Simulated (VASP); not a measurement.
# MgRe2: accuracy against cost in the speed settings and SCF threshold, part 5 of 5

Aim: find what the speed settings and SCF threshold change for MgRe2, and what they cost. The atoms are off their equilibrium sites, so that forces can be compared too. The series runs use PBE, on a cell relaxed with PBE. The cell is invented: it takes the structure of a Materials Project entry for MgPt2 (space group 189 there), with some of its atoms replaced by other elements, volume scaled by an estimate. It may not be a known or stable phase.

VASP 6.6.1; PBE; plane waves and PAW (Re, Mg); invented cell.

Still holding for the runs below: The k-mesh is coarse for a metal.

So far. Step 19 (SCF threshold: EDIFF = 0.001): Against the run before the energy moves by +0.03 meV an atom and the pressure by +0.39 GPa, after 12 cycles in 15 s. Step 20 (SCF threshold: EDIFF = 1E-04): Against the run before the energy stays within 0.01 meV an atom; the pressure moves by +0.14 GPa, after 13 cycles in 16 s.

## (21) SCF threshold: EDIFF = 1E-05 (continued)

From OUTCAR (step 21):

```text
  Total       -0.0716191     -0.0122447      0.1836902      0.1960143      0.1236793     -0.3166878
  in kB       -1.2417834     -0.2123069      3.1849537      3.3986365      2.1444401     -5.4909609
  external PRESSURE =       0.5769545 kB  Pullay stress =       0.0000000 kB

 POSITION                                       TOTAL-FORCE (eV/Angst)
 -----------------------------------------------------------------------------------
      0.04789      0.01084      2.28231        -0.912400     -0.069328     -0.045289
     -0.79843      1.41048      0.02371         0.029491     -0.197007     -0.143607
      1.60530      0.06241      4.52405         0.057823     -0.569624      0.404424
      1.64764      2.77915      0.00429        -0.195870      0.569064      0.095364
     -0.04127      2.78685      2.26491         0.405998      0.230706      0.106673
      2.37163      1.40443      2.30977         0.614959      0.036189     -0.417565
 -----------------------------------------------------------------------------------
    total drift:                               -0.000252      0.000277     -0.000262

  FREE ENERGIE OF THE ION-ELECTRON SYSTEM (eV)
  ---------------------------------------------------
  free  energy   TOTEN  =       -50.5871208253 eV

  energy  without entropy=      -50.5586397018  energy(sigma->0) =      -50.57288026

[... 2 parts as in an earlier step ...]

[... 1 further part left out ...]
[key lines of the parts left out:]
E-fermi :   6.3767
```

Against the run before the energy moves by -0.01 meV an atom and the pressure by +0.04 GPa, after 13 cycles in 16 s.

## (22) SCF threshold: EDIFF = 1E-06

INCAR

```
SYSTEM = MgRe2
PREC = Accurate
ENCUT = 400
EDIFF = 1E-06
NELM = 100
ISMEAR = -1
SIGMA = 0.05
LREAL = .FALSE.
ALGO = Normal
GGA = PE
NBANDS = 22
LORBIT = 11
LWAVE = .FALSE.
LCHARG = .FALSE.
KPAR = 8
ISIF = 2
```

POSCAR

```
MgRe2
1.0
    4.8419772759      0.0000000000      0.0000000000
   -2.4209886380      4.1932748559      0.0000000000
    0.0000000000      0.0000000000      4.5511112812
Re Mg
4 2
Direct
    0.0111840000      0.0025850000      0.5014840000
    0.0032850000      0.3363670000      0.0052090000
    0.3389800000      0.0148830000     -0.0059470000
    0.6716650000      0.6627630000      0.0009430000
    0.3237780000      0.6646010000      0.4976600000
    0.6572690000      0.3349240000      0.5075170000
```

KPOINTS

```
Automatic mesh
0
Gamma
5 5 4
0 0 0
```

Potentials, in the order of the species: Re and Mg (PBE family, release 64).

Command:

```bash
$ mpirun -np 8 vasp_std
```

The log of the run:

```text
[... set-up lines as in an earlier step ...]
 entering main loop
       N       E                     dE             d eps       ncg     rms          rms(c)
[... 15 cycles as in an earlier step ...]
   1 F= -.50587126E+02 E0= -.50572915E+02  d E =-.284222E-01
```

The job ended after 18 s (8 MPI ranks of AMD EPYC 7R43, shared host; peak memory 1.5 GiB).

From OUTCAR (step 22):

```text
[... 6 parts as in an earlier step ...]

[... 1 further part left out ...]
[key lines of the parts left out:]
E-fermi :   6.3766
```

Against the run before the energy moves by -0.01 meV an atom and the pressure by -0.06 GPa, after 15 cycles in 18 s.

## (23) SCF threshold: EDIFF = 1E-08

Changes to INCAR since step 22:

```diff
@@ -3,3 +3,3 @@
 ENCUT = 400
-EDIFF = 1E-06
+EDIFF = 1E-08
 NELM = 100
```

POSCAR is that of step 22.

KPOINTS is that of step 22.

Command:

```bash
$ mpirun -np 8 vasp_std
```

The log of the run:

```text
[... set-up lines as in an earlier step ...]
 entering main loop
       N       E                     dE             d eps       ncg     rms          rms(c)
[... 13 cycles as in an earlier step ...]
DAV:  14    -0.505871275207E+02    0.92276E-06   -0.19075E-05  4304   0.882E-02    0.161E-02
DAV:  15    -0.505871268527E+02    0.66797E-06   -0.42017E-06  4336   0.506E-02    0.809E-03
DAV:  16    -0.505871272800E+02   -0.42736E-06   -0.13888E-06  4312   0.247E-02    0.423E-03
DAV:  17    -0.505871271620E+02    0.11801E-06   -0.10145E-07  2560   0.702E-03    0.172E-03
DAV:  18    -0.505871271295E+02    0.32489E-07   -0.50409E-08  2448   0.422E-03    0.820E-04
DAV:  19    -0.505871271207E+02    0.88289E-08   -0.26598E-08  2264   0.330E-03
   1 F= -.50587127E+02 E0= -.50572922E+02  d E =-.284106E-01
```

The job ended after 23 s (8 MPI ranks; peak memory 1.5 GiB).

From OUTCAR (step 23):

```text
  Total       -0.0985985     -0.0365069      0.1427204      0.1958388      0.1235019     -0.3168926
  in kB       -1.7095726     -0.6329823      2.4745885      3.3955950      2.1413641     -5.4945128
  external PRESSURE =       0.0440112 kB  Pullay stress =       0.0000000 kB

 POSITION                                       TOTAL-FORCE (eV/Angst)
 -----------------------------------------------------------------------------------
      0.04789      0.01084      2.28231        -0.912876     -0.069498     -0.045608
     -0.79843      1.41048      0.02371         0.028750     -0.196250     -0.143168
      1.60530      0.06241      4.52405         0.059764     -0.570831      0.404434
      1.64764      2.77915      0.00429        -0.196799      0.569798      0.095575
     -0.04127      2.78685      2.26491         0.405801      0.230474      0.106631
      2.37163      1.40443      2.30977         0.615360      0.036306     -0.417864
 -----------------------------------------------------------------------------------
    total drift:                                0.000101      0.000037      0.000007

  FREE ENERGIE OF THE ION-ELECTRON SYSTEM (eV)
  ---------------------------------------------------
  free  energy   TOTEN  =       -50.5871271207 eV

  energy  without entropy=      -50.5587165043  energy(sigma->0) =      -50.57292181

[... 2 parts as in an earlier step ...]

[... 1 further part left out ...]
[key lines of the parts left out:]
E-fermi :   6.3766
```

Against the run before the energy stays within 0.01 meV an atom and the pressure within 0.01 GPa, after 19 cycles in 23 s.

## (24) The SCF threshold series as a table

This step: convergence of PBE results with the threshold; plane waves and PAW; invented cell (VASP 6.6.1).

No new run; the numbers come from the runs before.

Differences are taken from the run with EDIFF = 1E-08. Results of the series, by row:

```csv
setting,status,energy less the reference (meV/atom),pressure (GPa),largest force difference (meV/Å),SCF cycles,wall time (s)
EDIFF = 0.01,converged,-0.01081,-0.5113,43.08,10,13.4
EDIFF = 0.001,converged,0.02032,-0.1256,6.708,12,14.6
EDIFF = 1E-04,converged,0.01668,0.01568,9.722,13,16
EDIFF = 1E-05,converged,0.006925,0.0577,1.941,13,16.2
EDIFF = 1E-06,converged,0.00115,0.001279,1.472,15,18.2
EDIFF = 1E-08,converged,0,0.004401,0,19,23
```

## (25) Outcome

| Property | Result |
| --- | --- |
| fastest of the speed settings | PREC = Normal (12 s) |
| slowest of the speed settings | LREAL = Auto (31 s) |
| spread of the pressure over the speed settings | 0.0135 GPa |
| spread of the energy over the speed settings | 0.0534 meV/atom |
| SCF threshold from which the energy stays within 10 meV/atom of the reference | EDIFF = 0.01 |
| SCF threshold from which the energy stays within 1 meV/atom of the reference | EDIFF = 0.01 |
| SCF threshold from which the pressure stays within 0.2 GPa of the reference | EDIFF = 0.001 |
| spread of the pressure over the SCF threshold | 0.569 GPa |
| spread of the energy over the SCF threshold | 0.0311 meV/atom |

What this shows: All speed settings that converged agree within 0.05 meV an atom. No setting beats the 12 s of PREC = Normal by a fifth or more; the slowest converged run is LREAL = Auto, at 31 s. On a shared host such times are rough. From EDIFF = 0.01 on, the energy stays within 1 meV an atom of the reference, at 58 % of its time. The pressure holds within 0.2 GPa from EDIFF = 0.001 on. The loosest stop saves 9 of 19 cycles and costs -0.0 meV an atom, -0.52 GPa, 43.1 meV/Å in forces.

[Lines on the potential files, build, host, timing and source positions are cut from VASP's logs without a mark.]

[Logs are printed without paths, hosts, clocks, repeated set-up lines and the standing remarks that a program may print on its own settings, such as how far it seeks lower states.]

[Hosts, paths, dates, database ids (printed as entryN), source tags and the programs' standing remarks are cut or masked in the printed files.]

[A measured line is paired with the nearest computed mode of its activity, which favours agreement.]

[In band tables of VASP the shares of atoms and orbitals are scaled to a sum of 1 inside the atoms' spheres.]
